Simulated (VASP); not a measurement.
# CsCaH3 (Pm-3m) in VASP: further runs

Runs on CsCaH3. Level: r2SCAN. Tasks: single point.

All numbers are computed with VASP 6.6.1; they aren't measurements. Logs are shortened: lines on timing, memory, paths and dates and some standing lists are left out, and cuts for length are marked.

### Step 1. The cell of the first run

It takes space group Pm-3m (No. 221, cubic). Conventional cell: a = 4.621 Å, b = 4.621 Å, c = 4.621 Å, α = 90.00°, β = 90.00°, γ = 90.00°. Cs (site symmetry m-3m) has 12 H at 3.27 Å and 8 Ca at 4.00 Å within 4.3 Å. Within 3.1 Å of Ca (site symmetry m-3m) lie 6 H at 2.31 Å. Within 3.1 Å of H (site symmetry 4/mmm) lie 2 Ca at 2.31 Å.

### Step 2. Single point, r2SCAN

File POSCAR:

```
CsCaH3
1.0
    4.6211860000      0.0000000000      0.0000000000
    0.0000000000      4.6211860000      0.0000000000
    0.0000000000      0.0000000000      4.6211860000
Cs Ca H
1 1 3
Direct
    0.0000000000      0.0000000000      0.0000000000
    0.5000000000      0.5000000000      0.5000000000
    0.5000000000      0.0000000000      0.5000000000
    0.0000000000      0.5000000000      0.5000000000
    0.5000000000      0.5000000000      0.0000000000
```

File INCAR.step1:

```
  PREC = Accurate
  ENCUT = 550
  ISMEAR = 0
  SIGMA = 0.01
  LREAL = F
  LASPH = T
  NELM = 120
  NBANDS = 19
  GGA = PE
  ALGO = Normal
  EDIFF = 1E-5
  LWAVE = T
  LCHARG = F
  GGA_COMPAT = F
```

File INCAR.step2:

```
  PREC = Accurate
  ENCUT = 550
  EDIFF = 1E-6
  ISMEAR = 0
  SIGMA = 0.01
  LREAL = F
  LASPH = T
  NELM = 120
  ALGO = Normal
  ISIF = 2
  LWAVE = F
  LCHARG = F
  METAGGA = R2SCAN
  LMIXTAU = T
  NBANDS = 19
  ISTART = 1
  GGA_COMPAT = F
```

File KPOINTS:

```
regular mesh
0
Gamma
  4 4 4
```

Potentials or basis: VASP PAW PBE potentials, release 64 (Cs_sv, Ca_sv, H).

Started as:

```console
$ cat potpaw_PBE.64/Cs_sv/POTCAR potpaw_PBE.64/Ca_sv/POTCAR potpaw_PBE.64/H/POTCAR > POTCAR
$ cp INCAR.step1 INCAR
$ mpirun -np 1 vasp_std > vasp.out
$ cp INCAR.step2 INCAR
$ mpirun -np 1 vasp_std > vasp.out
```

OUTCAR:

```text
PREC = Accurate
   ENCUT = 550
   EDIFF = 1E-6
   ISMEAR = 0
   LREAL = F
   LASPH = T
   NELM = 120
   ISIF = 2
   METAGGA = R2SCAN
   ISTART = 1

 ion  position               nearest neighbor table
   1  0.000  0.000  0.000-
   2  0.500  0.500  0.500-
   3  0.500  0.000  0.500-
   4  0.000  0.500  0.500-
   5  0.500  0.500  0.000-

  LATTYP: Found a simple cubic cell.
 ALAT       =     4.6211860000

  Lattice vectors:

 A1 = (   4.6211860000,   0.0000000000,   0.0000000000)
 A2 = (   0.0000000000,   4.6211860000,   0.0000000000)
 A3 = (   0.0000000000,   0.0000000000,   4.6211860000)

Analysis of symmetry for initial positions (statically):
=====================================================================
 Subroutine PRICEL returns:
 Original cell was already a primitive cell.

 Routine SETGRP: Setting up the symmetry group for a
 simple cubic supercell.

 Subroutine GETGRP returns: Found 48 space group operations
 (whereof 48 operations were pure point group operations)
 out of a pool of 48 trial point group operations.

The static configuration has the point symmetry O_h .

Analysis of symmetry for dynamics (positions and initial velocities):
=====================================================================
 Subroutine PRICEL returns:
 Original cell was already a primitive cell.

 Routine SETGRP: Setting up the symmetry group for a
 simple cubic supercell.

 Subroutine GETGRP returns: Found 48 space group operations
 (whereof 48 operations were pure point group operations)
 out of a pool of 48 trial point group operations.

The dynamic configuration has the point symmetry O_h .

 Subroutine INISYM returns: Found 48 space group operations
 (whereof 48 operations are pure point group operations),
 and found     1 'primitive' translations

----------------------------------------------------------------------------------------

                                     Primitive cell

  volume of cell :      98.6871

  direct lattice vectors                    reciprocal lattice vectors
     4.621186000  0.000000000  0.000000000     0.216394666  0.000000000  0.000000000
     0.000000000  4.621186000  0.000000000     0.000000000  0.216394666  0.000000000
     0.000000000  0.000000000  4.621186000     0.000000000  0.000000000  0.216394666

  length of vectors
     4.621186000  4.621186000  4.621186000     0.216394666  0.216394666  0.216394666

  position of ions in fractional coordinates (direct lattice)
     0.000000000  0.000000000  0.000000000
     0.500000000  0.500000000  0.500000000
     0.500000000  0.000000000  0.500000000
     0.000000000  0.500000000  0.500000000
     0.500000000  0.500000000  0.000000000

  ion indices of the primitive-cell ions
   primitive index   ion index
                 1           1
                 2           2
                 3           3
                 4           4
                 5           5

----------------------------------------------------------------------------------------

 KPOINTS: regular mesh

Automatic generation of k-mesh.
 Grid dimensions read from file:
 generate k-points for:    4    4    4

 Generating k-lattice:

  Cartesian coordinates                     Fractional coordinates (reciprocal lattice)
     0.054098666  0.000000000  0.000000000     0.250000000  0.000000000  0.000000000
     0.000000000  0.054098666  0.000000000     0.000000000  0.250000000  0.000000000
     0.000000000  0.000000000  0.054098666     0.000000000  0.000000000  0.250000000

  Length of vectors
     0.054098666  0.054098666  0.054098666

  Shift w.r.t. Gamma in fractional coordinates (k-lattice)
     0.000000000  0.000000000  0.000000000

 Subroutine IBZKPT returns following result:
 ===========================================

 Found     10 irreducible k-points:

 Following reciprocal coordinates:
            Coordinates               Weight
  0.000000  0.000000  0.000000      1.000000
  0.250000  0.000000  0.000000      6.000000
  0.500000  0.000000  0.000000      3.000000
  0.250000  0.250000  0.000000     12.000000
  0.500000  0.250000  0.000000     12.000000
  0.500000  0.500000  0.000000      3.000000
  0.250000  0.250000  0.250000      8.000000
  0.500000  0.250000  0.250000     12.000000
  0.500000  0.500000  0.250000      6.000000
  0.500000  0.500000  0.500000      1.000000
   k-points           NKPTS =     10   k-points in BZ     NKDIM =     10   number of bands    NBANDS=     19
   number of dos      NEDOS =    301   number of ions     NIONS =      5
   total plane-waves  NPLWV =  46656
   dimension x,y,z NGX =    36 NGY =   36 NGZ =   36
   dimension x,y,z NGXF=    72 NGYF=   72 NGZF=   72
   ions per type =               1   1   3
   NGX,Y,Z   is equivalent  to a cutoff of  12.95, 12.95, 12.95 a.u.
   NGXF,Y,Z  is equivalent  to a cutoff of  25.90, 25.90, 25.90 a.u.
 SYSTEM =  unknown system
   PREC   = accura    normal or accurate (medium, high low for compatibility)
   ISTART =      1    job   : 0-new  1-cont  2-samecut
   ICHARG =      0    charge: 1-file 2-atom 10-const
   ISPIN  =      1    spin polarized calculation?
   LNONCOLLINEAR =      F non collinear calculations
   LSORBIT =      F    spin-orbit coupling
   LASPH  =      T    aspherical Exc in radial PAW
   ENCUT  =  550.0 eV  40.42 Ry    6.36 a.u.   8.84  8.84  8.84*2*pi/ulx,y,z
   NELM   =    120;   NELMIN=  2; NELMDL=  0     # of ELM steps
   EDIFF  = 0.1E-05   stopping-criterion for ELM
   LREAL  =      F    real-space projection
   EDIFFG = 0.1E-04   stopping-criterion for IOM
   NSW    =      0    number of steps for IOM
   IBRION =     -1    ionic relax: 0-MD 1-quasi-New 2-CG
   NFREE  =      0    steps in history (QN), initial steepest desc. (CG)
   ISIF   =      2    stress and relaxation
   ISYM   =      2    0-nonsym 1-usesym 2-fastsym
   POTIM  = 0.5000    time-step for ionic-motion
   TEBEG  =    0.0;   TEEND  =   0.0 temperature during run
   PSTRESS=    0.0 pullay stress
   NELECT =      22.0000    total number of electrons
   NUPDOWN=      -1.0000    fix difference up-down
   EMIN   =  10.00;   EMAX   =-10.00  energy-range for DOS
   EFERMI =   0.00;   METHOD = LEGACY
   ISMEAR =     0;   SIGMA  =   0.01  broadening in eV -4-tet -1-fermi 0-gaus
   EFERMI_NEDOS =   21; number of points for ismear=-14 and -15
   IALGO  =     38    algorithm
   IMIX   =      4    mixing-type and parameters
     AMIX     =   0.40;   BMIX     =  1.00
     AMIX_MAG =   1.60;   BMIX_MAG =  1.00
  volume/ion in A,a.u.               =      19.74       133.19
  Fermi-wavevector in a.u.,A,eV,Ry     =   0.992649  1.875834 13.406522  0.985352
  Thomas-Fermi vector in A             =   2.124475
   LORBIT       =      0    0 simple, 1 ext, 2 COOP (PROOUT), +10 PAW based schemes
   METAGGA = R2SCAN    functional components
   LHFCALC =     F    Hartree Fock is set to
   AEXX    =    0.0000 exact exchange contribution
   IVDW    =     0    specifies the selected vdW correction
   LEPSILON=     F    determine dielectric tensor
   LRPA    =     F    only Hartree local field effects (RPA)
 non-spin polarized calculation
 Gauss-broadening in eV      SIGMA  =   0.01
  energy-cutoff  :      550.00
  volume of cell :       98.69
 maximum number of plane-waves:      2945
 NGX is ok and might be reduce to    36
   NGX = 17   NGY = 17   NGZ = 17

 number of electron      22.0000008 magnetization

 Free energy of the ion-electron system (eV)
  ---------------------------------------------------
  ext. energy  EPLUGINS =         0.00000000
  ---------------------------------------------------
  free energy    TOTEN  =       -44.94669208 eV

  energy without entropy =      -44.94669208  energy(sigma->0) =      -44.94669208

 E-fermi :  -0.6268     XC(G=0):  -8.4050

 val. band max:       -0.7308303351   @ k =   0.5000   0.5000   0.0000
 cond. band min:       2.9109977154   @ k =   0.5000   0.5000   0.0000
 fundamental gap:      3.6418280505
 Fermi energy:        -0.6268258123

 k-point     1 :       0.0000    0.0000    0.0000
  band No.  band energies     occupation
      1     -41.1244      2.00000
      2     -21.4247      2.00000
      3     -21.2484      2.00000
      4     -21.2484      2.00000
      5     -21.2484      2.00000
      6      -7.7740      2.00000
[... 11 lines left out ...]
     18       7.3538      0.00000
     19       7.3538      0.00000

 k-point     2 :       0.2500    0.0000    0.0000
  band No.  band energies     occupation
      1     -41.1241      2.00000
      2     -21.4357      2.00000
      3     -21.2477      2.00000
      4     -21.2477      2.00000
      5     -21.2382      2.00000
      6      -8.0512      2.00000
[... 11 lines left out ...]
     18       6.2355      0.00000
     19       7.2965      0.00000

 k-point     3 :       0.5000    0.0000    0.0000
  band No.  band energies     occupation
      1     -41.1237      2.00000
      2     -21.4469      2.00000
      3     -21.2471      2.00000
      4     -21.2471      2.00000
      5     -21.2277      2.00000
      6      -8.2936      2.00000
[... 11 lines left out ...]
     18       5.9568      0.00000
     19       6.6808      0.00000

 k-point     4 :       0.2500    0.2500    0.0000
  band No.  band energies     occupation
      1     -41.1237      2.00000
      2     -21.4261      2.00000
      3     -21.2609      2.00000
      4     -21.2471      2.00000
      5     -21.2363      2.00000
      6      -8.0347      2.00000
[... 11 lines left out ...]
     18       6.6917      0.00000
     19       7.1687      0.00000

 k-point     5 :       0.5000    0.2500    0.0000
  band No.  band energies     occupation
      1     -41.1234      2.00000
      2     -21.4185      2.00000
      3     -21.2603      2.00000
      4     -21.2465      2.00000
      5     -21.2460      2.00000
      6      -8.2190      2.00000
[... 11 lines left out ...]
     18       7.2246      0.00000
     19       7.7021      0.00000

 k-point     6 :       0.5000    0.5000    0.0000
  band No.  band energies     occupation
      1     -41.1230      2.00000
      2     -21.3809      2.00000
      3     -21.2734      2.00000
      4     -21.2734      2.00000
      5     -21.2459      2.00000
      6      -8.1412      2.00000
[... 11 lines left out ...]
     18       8.7135      0.00000
     19       8.7137      0.00000

 k-point     7 :       0.2500    0.2500    0.2500
  band No.  band energies     occupation
      1     -41.1234      2.00000
      2     -21.4113      2.00000
      3     -21.2602      2.00000
      4     -21.2602      2.00000
      5     -21.2401      2.00000
      6      -8.0068      2.00000
[... 11 lines left out ...]
     18       7.1478      0.00000
     19       7.1478      0.00000

 k-point     8 :       0.5000    0.2500    0.2500
  band No.  band energies     occupation
      1     -41.1230      2.00000
      2     -21.3971      2.00000
      3     -21.2597      2.00000
      4     -21.2594      2.00000
      5     -21.2569      2.00000
      6      -8.1598      2.00000
[... 11 lines left out ...]
     18       7.0380      0.00000
     19       7.9743      0.00000

 k-point     9 :       0.5000    0.5000    0.2500
  band No.  band energies     occupation
      1     -41.1226      2.00000
      2     -21.3708      2.00000
      3     -21.2726      2.00000
      4     -21.2726      2.00000
      5     -21.2589      2.00000
      6      -8.0984      2.00000
[... 11 lines left out ...]
     18       7.9142      0.00000
     19       8.5606      0.00000

 k-point    10 :       0.5000    0.5000    0.5000
  band No.  band energies     occupation
      1     -41.1223      2.00000
      2     -21.3606      2.00000
      3     -21.2717      2.00000
      4     -21.2717      2.00000
      5     -21.2717      2.00000
      6      -8.0542      2.00000
[... 11 lines left out ...]
     18       8.6400      0.00000
     19       8.6400      0.00000

------------------------ aborting loop because EDIFF is reached ----------------------------------------

  FORCE on cell =-STRESS in cart. coord.  units (eV):
  Direction    XX          YY          ZZ          XY          YZ          ZX
  --------------------------------------------------------------------------------------
  -------------------------------------------------------------------------------------
  Total       -0.1175231     -0.1175231     -0.1175231     -0.0000000     -0.0000000      0.0000000
  in kB       -1.9079791     -1.9079791     -1.9079791     -0.0000000     -0.0000000      0.0000000
  external PRESSURE =      -1.9079791 kB  Pullay stress =       0.0000000 kB

 VOLUME and BASIS-vectors are now :
 -----------------------------------------------------------------------------
  energy-cutoff  :      550.00
  volume of cell :       98.69
      direct lattice vectors                 reciprocal lattice vectors
     4.621186000  0.000000000  0.000000000     0.216394666  0.000000000  0.000000000
     0.000000000  4.621186000  0.000000000     0.000000000  0.216394666  0.000000000
     0.000000000  0.000000000  4.621186000     0.000000000  0.000000000  0.216394666

 POSITION                                       TOTAL-FORCE (eV/Angst)
 -----------------------------------------------------------------------------------
      0.00000      0.00000      0.00000         0.000000      0.000000      0.000000
      2.31059      2.31059      2.31059         0.000000      0.000000      0.000000
      2.31059      0.00000      2.31059         0.000000      0.000000      0.000000
      0.00000      2.31059      2.31059         0.000000      0.000000      0.000000
      2.31059      2.31059      0.00000         0.000000      0.000000      0.000000
 -----------------------------------------------------------------------------------
    total drift:                                0.000000      0.000000      0.000000

  FREE ENERGIE OF THE ION-ELECTRON SYSTEM (eV)
  ---------------------------------------------------
  free  energy   TOTEN  =       -44.9466920769 eV

  energy  without entropy=      -44.9466920769  energy(sigma->0) =      -44.94669208
```

It took 2.4 min on 1 thread of Intel Xeon 8259CL, shared host; peak memory 0.22 GiB.

What came out:

* Free energy: -44.9467 eV
* Pressure: -0.2 GPa
* Band gap on the k mesh: 3.64 eV, direct

Levels at points of the mesh, in eV from the valence-band top:
| k point | band 7 | band 8 | band 9 | band 10 | band 11 | band 12 | band 13 | band 14 | band 15 | band 16 |
| --- | --- | --- | --- | --- | --- | --- | --- | --- | --- | --- |
| (0.00, 0.00, 0.00) | -7.04 | -7.04 | -2.64 | -0.62 | -0.62 | 6.30 | 6.30 | 6.30 | 7.07 | 7.07 |
| (0.50, 0.00, 0.00) | -7.01 | -7.01 | -1.17 | -0.77 | -0.37 | 5.44 | 6.06 | 6.06 | 6.19 | 6.19 |
| (0.50, 0.50, 0.00) | -7.41 | -6.97 | -1.40 | 0.00 | 0.00 | 3.64 | 5.07 | 5.07 | 5.91 | 6.65 |
| (0.50, 0.50, 0.50) | -7.32 | -7.32 | -0.57 | -0.57 | -0.57 | 5.30 | 5.30 | 5.30 | 5.87 | 6.69 |

Caveat: the PAW data sets were made with another functional, which shifts forces and pressure a little; spin-orbit coupling is left out, which moves the levels of the heavy elements. A k mesh can miss the band edges.

### Step 3. Single point, r2SCAN

POSCAR is that of step 2.

File INCAR.step1:

```
SYSTEM = CsCaH3
PREC = Accurate ; ENCUT = 550
ISMEAR = 0 ; SIGMA = 0.01
LREAL = .FALSE. ; LASPH = .TRUE.
NELM = 120 ; NBANDS = 19
GGA = PE ; ALGO = Normal
EDIFF = 1E-5 ; LWAVE = .TRUE.
LCHARG = .FALSE. ; GGA_COMPAT = .FALSE.
```

File INCAR.step2:

```
SYSTEM = CsCaH3
PREC = Accurate ; ENCUT = 550
EDIFF = 1E-6 ; ISMEAR = 0
SIGMA = 0.01 ; LREAL = .FALSE.
LASPH = .TRUE. ; NELM = 120
ALGO = Normal ; ISIF = 2
LWAVE = .FALSE. ; LCHARG = .FALSE.
METAGGA = R2SCAN ; LMIXTAU = .TRUE.
NBANDS = 19 ; ISTART = 1
GGA_COMPAT = .FALSE.
```

File KPOINTS:

```
Automatic mesh
0
G
  4 4 4
  0 0 0
```

Potentials or basis: VASP PAW PBE potentials, release 64 (Cs_sv, Ca_sv, H).

Started as:

```console
$ cat potpaw_PBE.64/Cs_sv/POTCAR potpaw_PBE.64/Ca_sv/POTCAR potpaw_PBE.64/H/POTCAR > POTCAR
$ cp INCAR.step1 INCAR
$ mpirun -np 1 vasp_std > vasp.out
$ cp INCAR.step2 INCAR
$ mpirun -np 1 vasp_std > vasp.out
```

It took 2.2 min on 1 thread of Intel Xeon 8259CL, shared host; peak memory 0.22 GiB.

Results (log left out):

- Free energy: -44.9467 eV
- Pressure: -0.2 GPa
- Band gap on the k mesh: 3.64 eV, direct

Levels at points of the mesh, in eV from the valence-band top:
| k point | band 9 | band 10 | band 11 | band 12 | band 13 | band 14 |
| --- | --- | --- | --- | --- | --- | --- |
| (0.00, 0.00, 0.00) | -2.64 | -0.62 | -0.62 | 6.30 | 6.30 | 6.30 |
| (0.50, 0.00, 0.00) | -1.17 | -0.77 | -0.37 | 5.44 | 6.06 | 6.06 |
| (0.50, 0.50, 0.00) | -1.40 | 0.00 | 0.00 | 3.64 | 5.07 | 5.07 |
| (0.50, 0.50, 0.50) | -0.57 | -0.57 | -0.57 | 5.30 | 5.30 | 5.30 |

Caveat: the PAW data sets were made with another functional, which shifts forces and pressure a little; spin-orbit coupling is left out, which moves the levels of the heavy elements.
